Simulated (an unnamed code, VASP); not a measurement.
# FeGe in two plane-wave programs, part 2 of 2

Aim: how closely do two programs agree when they are given the same cell, functional and k mesh?

VASP 6.6.1 and the unnamed code.

So far: The structure; VASP: single point, PBEsol.

The database entry behind the starting cell differs from later determinations by our own check (about 0.2 % short), so it need not match the best structure at ambient conditions.

## 3. The unnamed code: single point, PBEsol

Level of this step: the unnamed code beside VASP: Kohn-Sham DFT, plane waves, PBEsol (unnamed code).

The unnamed code runs on its default PAW (the set named soft_2) files.

The same cell, functional, mesh and smearing now go to the unnamed code, which takes its cutoff from its data sets.

input.yaml

```yaml
crystal:
  lattice:
    - [4.5785367359, 0.0, 0.0]
    - [0.0, 4.5785367359, 0.0]
    - [0.0, 0.0, 4.5785367359]
  atoms:
    - { symbol: Fe, position: [0.1346509067, 0.1346509067, 0.1346509067], spin: 1.0 }
    - { symbol: Fe, position: [0.3653490933, 0.8653490933, 0.6346509067], spin: 1.0 }
    - { symbol: Fe, position: [0.6346509067, 0.3653490933, 0.8653490933], spin: 1.0 }
    - { symbol: Fe, position: [0.8653490933, 0.6346509067, 0.3653490933], spin: 1.0 }
    - { symbol: Ge, position: [0.8387119444, 0.8387119444, 0.8387119444] }
    - { symbol: Ge, position: [0.6612880556, 0.1612880556, 0.3387119444] }
    - { symbol: Ge, position: [0.3387119444, 0.6612880556, 0.1612880556] }
    - { symbol: Ge, position: [0.1612880556, 0.3387119444, 0.6612880556] }
hamiltonian:
  xc: pbesol
  pseudopotentials: { kind: paw }
magnetization:
  spin_polarized: true
kpoints:
  mp_grid: { grid: [10, 10, 10] }
scf:
  occupations: { method: tetrahedron }
output:
  forces: true
  stress: true
  write_density: true
  write_potential: true
  elf: true
  volumetric_format: npy
```

Command:

```bash
dft run input.yaml --threads 4 --pin off --max-ram 9216MiB --backend cpu --events-out ev --progress --plain --runs-dir out
```

Numbers of over 12 decimals in the logs are rounded to 6 here.

Output:

```text
Warning: output.forces, output.stress, relax.cell or npt_langevin: where a Kohn–Sham band that disperses or a degenerate level is filled in part under the method tetrahedron, the forces or the stress that this run publishes need not agree with its energy (scf.occupations.method in the input reference, under Limitations); prefer a smearing scheme for the forces or the stress
Engine: dft, x86_64-unknown-linux-gnu
Pseudopotentials: kind: paw
Pseudopotential: Fe, paw, valence charge 16, recommended cutoff 420 eV (normal), Fe.paw
Pseudopotential: Ge, paw, valence charge 14, recommended cutoff 420 eV (normal), Ge.paw
Functional definition: PBEsol
  exchange = pbesol_x
  correlation = pbesol_c
Crystal: 8 atoms, lattice volume = 95.980 Å³
Basis set: ecut = 420 eV, 1863 PW (Γ), exchange–correlation on 64×64×64 points (8 copies of the dense FFT grid, shifted against one another)
Bands: 75, of which v1, the nominal top of the filled ones, is band 60 counted from 1 (59 counted from 0)
Symmetry: 12 space group operations
Space group: P213 (ITA 198), of the structure as read, at distance tolerance 4.6e-5 Å
Magnetic group: BNS 198.9 (UNI 1511), of the structure as read, at distance tolerance 4.6e-5 Å
k-points: 76 of 1000 (time reversal used)
Non-local potential: Fe, projectors of the file, l = 0: 3, l = 1: 2, l = 2: 3, l = 3: 1
Non-local potential: Ge, projectors of the file, l = 0: 2, l = 1: 2, l = 2: 3, l = 3: 1
PAW form: soft (Blöchl's): semilocal exchange-correlation on the pseudo side does not see the compensation charge
PAW frozen core: Fe, regenerated for the run's functional, and the local potential with it (the file was generated under x = pbe(κ = 0.804, μ = 0.219515), c = pbe(β = 0.066725))
PAW frozen core: Ge, regenerated for the run's functional, and the local potential with it (the file was generated under x = pbe(κ = 0.804, μ = 0.219515), c = pbe(β = 0.066725))
PAW one-centre angular grid: Fe, 590 points (default); XC on 64 Gauss nodes
PAW one-centre angular grid: Ge, 590 points (default); XC on 64 Gauss nodes
Initial density: superposition of atomic densities (chi_scale 0.1, normalization cell)
Starting moments: Σ|m| = 4 μB on 4 of 8 sites
Initial wavefunctions: pseudopotential atomic-orbital guess
Functional: x = pbesol(κ = 0.804, μ = 0.123457), c = pbesol(β = 0.046)
SCF iter   1: F=—  HF=-34812.843293 eV  |F-HF|=—  |Δ(HF+E_count)|=         —  Δρ=4.12e-2 (↑3.20e-2 ↓4.12e-2)  dr2=8.05e0  dr2_m=9.14e-2  M=3.024 μB ∫|m|=3.465 μB  β_m=0.30  ethr=3.10e-3  ⟨swp⟩=4.5  Hψ=34832  notcnv=0  defer=274
preconditioner: auto → Kerker (q_TF=auto, 2.832 Å⁻¹)  [metal: no gap  n_scr=32 (ndim 8)  ℏωp=35.6 eV  f_vac=0.000]
spin=Collinear: Kerker preconditioning applied to the charge; magnetization (m = ρ↑ − ρ↓) channel mixes plain (no charge-response kernel on spin).
SCF iter   2: F=—  HF=-34811.715506 eV  |F-HF|=—  |Δ(HF+E_count)|=    1.13e0  Δρ=2.79e-2 (↑2.79e-2 ↓2.42e-2)  dr2=2.10e0  dr2_m=3.55e-2  M=3.106 μB ∫|m|=3.600 μB  β_m=0.30  ethr=3.10e-3  ⟨swp⟩=2.0  Hψ=15210  notcnv=0  defer=1244
SCF iter   3: F=—  HF=-34811.334993 eV  |F-HF|=—  |Δ(HF+E_count)|=   3.81e-1  Δρ=1.67e-2 (↑1.67e-2 ↓1.63e-2)  dr2=1.22e0  dr2_m=1.35e-2  M=3.193 μB ∫|m|=3.708 μB  β_m=1.00  ethr=1.75e-3  ⟨swp⟩=2.0  Hψ=11092  notcnv=0  defer=1244
SCF iter   4: F=—  HF=-34810.928144 eV  |F-HF|=—  |Δ(HF+E_count)|=   4.07e-1  Δρ=9.24e-3 (↑8.65e-3 ↓9.24e-3)  dr2=2.50e-2  dr2_m=5.64e-2  M=3.521 μB ∫|m|=4.105 μB  β_m=1.00  ethr=1.02e-3  ⟨swp⟩=2.1  Hψ=14859  notcnv=0  defer=1244
SCF iter   5: F=—  HF=-34810.904427 eV  |F-HF|=—  |Δ(HF+E_count)|=   2.37e-2  Δρ=5.08e-3 (↑4.94e-3 ↓5.08e-3)  dr2=1.53e-2  dr2_m=1.23e-2  M=3.679 μB ∫|m|=4.295 μB  β_m=1.00  ethr=2.09e-5  ⟨swp⟩=2.2  Hψ=22132  notcnv=0  defer=1232
SCF iter   6: F=—  HF=-34810.905090 eV  |F-HF|=—  |Δ(HF+E_count)|=   6.62e-4  Δρ=1.99e-3 (↑1.99e-3 ↓1.60e-3)  dr2=1.76e-3  dr2_m=1.61e-3  M=3.718 μB ∫|m|=4.370 μB  β_m=0.30  ethr=1.27e-5  ⟨swp⟩=2.1  Hψ=20201  notcnv=0  defer=1232
Mixer restart at iter 6: flushing history
spin-set hold released at iteration 6 (site moments contracting): the magnetisation degrees of freedom join the quasi-Newton model from the next iteration; the mixer history was flushed
SCF iter   7: F=—  HF=-34810.917681 eV  |F-HF|=—  |Δ(HF+E_count)|=   1.26e-2  Δρ=2.92e-3 (↑2.92e-3 ↓2.50e-3)  dr2=4.40e-4  dr2_m=6.26e-3  M=3.790 μB ∫|m|=4.453 μB  β_m=0.65  ethr=1.47e-6  ⟨swp⟩=2.0  Hψ=20462  notcnv=0  defer=1232
SCF iter   8: F=—  HF=-34810.936345 eV  |F-HF|=—  |Δ(HF+E_count)|=   1.87e-2  Δρ=4.56e-3 (↑4.56e-3 ↓3.99e-3)  dr2=5.98e-4  dr2_m=1.58e-2  M=3.961 μB ∫|m|=4.658 μB  β_m=0.54  ethr=3.67e-7  ⟨swp⟩=3.0  Hψ=21453  notcnv=0  defer=1232
SCF iter   9: F=—  HF=-34810.943393 eV  |F-HF|=—  |Δ(HF+E_count)|=   7.05e-3  Δρ=3.01e-3 (↑5.44e-4 ↓3.01e-3)  dr2=8.39e-3  dr2_m=1.81e-3  M=4.016 μB ∫|m|=4.775 μB  β_m=0.70  ethr=3.67e-7  ⟨swp⟩=3.0  Hψ=21881  notcnv=0  defer=1232
SCF iter  10: F=—  HF=-34810.944137 eV  |F-HF|=—  |Δ(HF+E_count)|=   7.44e-4  Δρ=3.06e-3 (↑1.02e-3 ↓3.06e-3)  dr2=5.54e-3  dr2_m=2.63e-3  M=4.043 μB ∫|m|=4.884 μB  β_m=0.52  ethr=3.67e-7  ⟨swp⟩=3.0  Hψ=22907  notcnv=0  defer=1232
SCF iter  11: F=—  HF=-34810.943319 eV  |F-HF|=—  |Δ(HF+E_count)|=   8.18e-4  Δρ=1.35e-3 (↑8.02e-4 ↓1.35e-3)  dr2=4.25e-4  dr2_m=8.96e-4  M=4.038 μB ∫|m|=4.867 μB  β_m=0.73  ethr=3.67e-7  ⟨swp⟩=3.0  Hψ=21303  notcnv=0  defer=1232
SCF iter  12: F=—  HF=-34810.943366 eV  |F-HF|=—  |Δ(HF+E_count)|=   4.65e-5  Δρ=1.99e-4 (↑1.21e-4 ↓1.99e-4)  dr2=1.35e-5  dr2_m=1.74e-5  M=4.033 μB ∫|m|=4.848 μB  β_m=0.87  ethr=3.54e-7  ⟨swp⟩=2.3  Hψ=14434  notcnv=0  defer=1232
SCF iter  13: F=—  HF=-34810.943352 eV  |F-HF|=—  |Δ(HF+E_count)|=   1.37e-5  Δρ=1.70e-5 (↑1.70e-5 ↓7.59e-6)  dr2=1.18e-7  dr2_m=1.12e-7  M=4.032 μB ∫|m|=4.846 μB  β_m=0.93  ethr=1.12e-8  ⟨swp⟩=2.5  Hψ=19659  notcnv=0  defer=1232
iter 14 met the thresholds in force, and the SCF goes on: an eigenvalue changes by 61.84 meV, over its tolerance of 10.00 meV (output.eigenvalues, Limitations)
SCF iter  14: F=-34810.943353 eV  HF=-34810.943353 eV  |F-HF|=1.89e-10  |Δ(HF+E_count)|=   6.88e-7  Δρ=2.63e-6 (↑2.11e-6 ↓2.63e-6)  dr2=3.60e-9  dr2_m=3.85e-9  M=4.032 μB ∫|m|=4.846 μB  β_m=0.97  ethr=8.33e-11  ⟨swp⟩=10.4  Hψ=70213  notcnv=0
iter 15 met the thresholds in force, and the SCF goes on: an eigenvalue changes by 61.84 meV, over its tolerance of 10.00 meV (output.eigenvalues, Limitations)
SCF iter  15: F=-34810.943353 eV  HF=-34810.943353 eV  |F-HF|=1.60e-10  |Δ(HF+E_count)|=   1.81e-7  Δρ=6.86e-7 (↑4.99e-7 ↓6.86e-7)  dr2=2.62e-10  dr2_m=1.17e-10  M=4.032 μB ∫|m|=4.846 μB  β_m=0.94  ethr=3.00e-12  ⟨swp⟩=4.1  Hψ=58453  notcnv=0
SCF iter  16: F=-34810.943353 eV  HF=-34810.943353 eV  |F-HF|=2.91e-11  |Δ(HF+E_count)|=   2.88e-8  Δρ=9.67e-8 (↑9.67e-8 ↓9.32e-8)  dr2=1.96e-11  dr2_m=2.97e-12  M=4.032 μB ∫|m|=4.846 μB  ethr=1.00e-12  ⟨swp⟩=4.0  Hψ=50449  notcnv=0
SCF 1 converged in 16 iterations: F = -34810.943353 eV  dr2 = 1.96e-11
  greatest PAW one-centre occupation: 1.002 electrons in one spin orbital (limit 2), on the Fe atom at site 1 (counted from 0), in its partial waves of l = 1
this state was not tested for a lower state beside it, because cold or Methfessel-Paxton smearing, or corrected tetrahedra, fill the levels in a way that the test cannot read (fill_not_monotonic; see scf.lower_state_search)
SCF converged after 16 iterations
an eigenvalue changed by more than its tolerance at an iteration that met the thresholds in force, so the SCF went on 2 times: the last check found none over its tolerance
Magnetization: 4.0319 μB (62.0159 up, 57.9841 down)
Absolute magnetization: 4.8461 μB (∫|ρ↑−ρ↓|, with the PAW one-centre terms)
Spin contamination: 0.0813 ħ² per cell (⟨S²⟩ above its minimum at these occupations)
Per-site moments (μB) at R_I (Å): [(1.083045, 0.968085), (1.083045, 0.968085), (1.083045, 0.968085), (1.083045, 0.968085), (-0.042911, 0.968085), (-0.042911, 0.968085), (-0.042911, 0.968085), (-0.042911, 0.968085)]
Free energy (F): -34810.943353 eV
Harris-Foulkes:  -34810.943353 eV  (|F-HF|=2.91e-11)
Internal energy: -34810.943111 eV  (E = F + TS)
E sigma→0 (E₀):  -34810.943353 eV
Entropy (-TS):   -0.000241 eV (-0.030 meV/atom)
Fermi energy:    18.030192 eV
--- Per-component energies (eV) ---
  E_band       = -949.050478
  E_kinetic    = 1884.593611
  E_local      = -15813.610771  (includes V_loc(G=0)·N_el)
  E_nonlocal   = 2559.716869
  E_hartree    = 6875.537169
  E_xc         = -781.173532
  E_vxc        = -881.835559  (∫ρ·V_xc dr)
  E_paw        = -13259.577488  (= ΣΔE_a)
  E_vpaw       = -2448.992934  (= ΣTr[D̂ρ^β])
  E_aug_tail   = 0.003982  (compensation charges beyond the density's cutoff)
  E_ewald      = -16280.821503
  E_core_change = 4.388552  (= ΣΔE_core)
  E_smearing   = -0.000241  (= −TS)
  E_closure    = 0.000000  (closes the sum)
  Σ components = -34810.943353   (vs F -34810.943353, Δ=0.00e0)
--- Forces (eV/Å), atoms counted from 1 ---
  atom   1  Fe     0.07173851     0.07173851     0.07173851
  atom   2  Fe    -0.07173851    -0.07173851     0.07173851
  atom   3  Fe     0.07173851    -0.07173851    -0.07173851
  atom   4  Fe    -0.07173851     0.07173851    -0.07173851
  atom   5  Ge     0.22415081     0.22415081     0.22415081
  atom   6  Ge    -0.22415081    -0.22415081     0.22415081
  atom   7  Ge     0.22415081    -0.22415081    -0.22415081
  atom   8  Ge    -0.22415081     0.22415081    -0.22415081
  max |Σ_I F_I| component: 2.22e-16 eV/Å
--- Stress (GPa, compression-positive) ---
        3.009244       0.000000      -0.000000
        0.000000       3.009244       0.000000
       -0.000000       0.000000       3.009244
  P = ⅓ Tr σ = 3.0092 GPa (30.092 kbar)
--- Band table (eV; the first three rows and the last of 152) ---
  k-point 0 ↑: bands = [... 56 lower, 17.2444, 17.2444, 17.2525, 17.2525, 17.9412, 17.9412, 17.9412, 20.1930, ... 11 higher]
  k-point 1 ↑: bands = [... 56 lower, 17.1563, 17.2340, 17.2590, 17.3947, 17.8107, 17.9158, 18.1753, 19.8093, ... 11 higher]
  k-point 2 ↑: bands = [... 56 lower, 17.0581, 17.1829, 17.2759, 17.4526, 17.7334, 17.8436, 18.6429, 19.4728, ... 11 higher]
  k-point 75 ↓: bands = [... 56 lower, 17.8950, 17.8950, 17.8950, 17.8950, 18.8969, 18.8969, 18.8969, 18.8969, ... 11 higher]
```

The job ended after 30 s (4 threads of Intel Xeon 6975P-C (Granite Rapids), shared host; peak memory 1.1 GiB).

Reading the cycles: dr2 is the Hartree energy of the density residual (eV), the measure of convergence; HF is the Harris–Foulkes estimate of the energy, which meets the free energy F at convergence.

The run ends at a pressure of 3.01 GPa, with forces up to 0.39 eV/Å.

## 4. Side by side

Known differences besides the PAW data sets themselves: the data sets hold 120 valence electrons in the unnamed code (default PAW (the set named soft_2) files) and 88 in VASP; the cutoff is 420 eV in the unnamed code and 450 eV in VASP; the unnamed code makes its cores anew for this functional, VASP keeps those of its PBE data sets; site moments are counted in spheres of each program's own size. Total energies have different zeros and are not compared.

The two programs side by side:

| quantity | unnamed code | VASP | difference |
| --- | --- | --- | --- |
| pressure (GPa) | 3.01 | 0.30 | +2.71 |
| total moment (μB) | 4.03 | 1.15 | +2.88 |
| moment on Fe1 (μB) | 1.08 | 0.32 | +0.76 |
| moment on Fe2 (μB) | 1.08 | 0.32 | +0.76 |
| moment on Fe3 (μB) | 1.08 | 0.32 | +0.76 |
| moment on Fe4 (μB) | 1.08 | 0.32 | +0.76 |

Forces (eV/Å; atoms numbered as in POSCAR):

| atom | unnamed code x, y, z | VASP x, y, z |
| --- | --- | --- |
| Fe1 | 0.072, 0.072, 0.072 | 0.020, 0.020, 0.020 |
| Fe2 | -0.072, -0.072, 0.072 | -0.020, -0.020, 0.020 |
| Fe3 | 0.072, -0.072, -0.072 | 0.020, -0.020, -0.020 |
| Fe4 | -0.072, 0.072, -0.072 | -0.020, 0.020, -0.020 |
| Ge5 | 0.224, 0.224, 0.224 | 0.051, 0.051, 0.051 |
| Ge6 | -0.224, -0.224, 0.224 | -0.051, -0.051, 0.051 |
| Ge7 | 0.224, -0.224, -0.224 | 0.051, -0.051, -0.051 |
| Ge8 | -0.224, 0.224, -0.224 | -0.051, 0.051, -0.051 |

The forces differ by 128 meV/Å r.m.s., which is 327.0 % of the r.m.s. force of 0.04 eV/Å (both taken over all components). By their total or site moments the two runs ended in different magnetic states; the other differences may follow from that, so they don't measure the programs' precision. The unnamed code's pressure holds a Pulay correction of 0.07 GPa; VASP's holds none.

## 5. Further runs

The difference is large enough to ask for its cause, so further runs change the set-up of one program at a time, as the table lists.

| run | difference in total moment (μB) |
| --- | --- |
| as above | 2.9 |
| a start from the moments at which VASP ended, with the unnamed code's search for lower states switched off | -1.2 |
| cores kept as stored, as VASP does, whose cores stay as stored | 2.9 |
| unnamed code's larger PAW set (cutoff 950 eV) | 2.9 |
| norm-conserving potentials (cutoff 1225 eV) | 2.9 |

Wall times of the further runs, in the table's order: the unnamed code 38 s, the unnamed code 25 s, the unnamed code 1.7 min and the unnamed code 80 s, on 4 threads of Intel Xeon 6975P-C (Granite Rapids), shared host.

## 6. Summary of results

| Quantity | Value |
| --- | --- |
| difference in total moment (single point, PBEsol) | 2.9 μB |
| r.m.s. force difference (single point, PBEsol) | 128 meV/Å |
| difference in pressure (single point, PBEsol) | 2.7 GPa |

In words: The r.m.s. force difference is 128 meV/Å (single point, PBEsol), beyond the 12 meV/Å picked in this series as the mark of a large difference. The runs ended with unlike moments, so this pair says little about numerical agreement. Also far apart in the single point, PBEsol pair: the r.m.s. force difference, 128 meV/Å and the difference in pressure, 2.7 GPa. For single point, PBEsol: with a start from the moments at which VASP ended, with the unnamed code's search for lower states switched off the difference in total moment shrinks in size, from 2.9 to -1.2 μB. In the unnamed code the state reached from VASP's moments (total 0.00 μB) lies 9 meV/atom above the first one. 1 further run on this material is not shown. How closely two codes agree says nothing of how well the functional describes the real material.

[Lines on the potential files, build, host, timing and source positions are cut from VASP's logs without a mark.]

[Logs are printed without paths, hosts, clocks, repeated set-up lines and the standing remarks that a program may print on its own settings, such as how far it seeks lower states.]

[Hosts, paths, dates, database ids (printed as entryN), source tags and the programs' standing remarks are cut or masked in the printed files.]
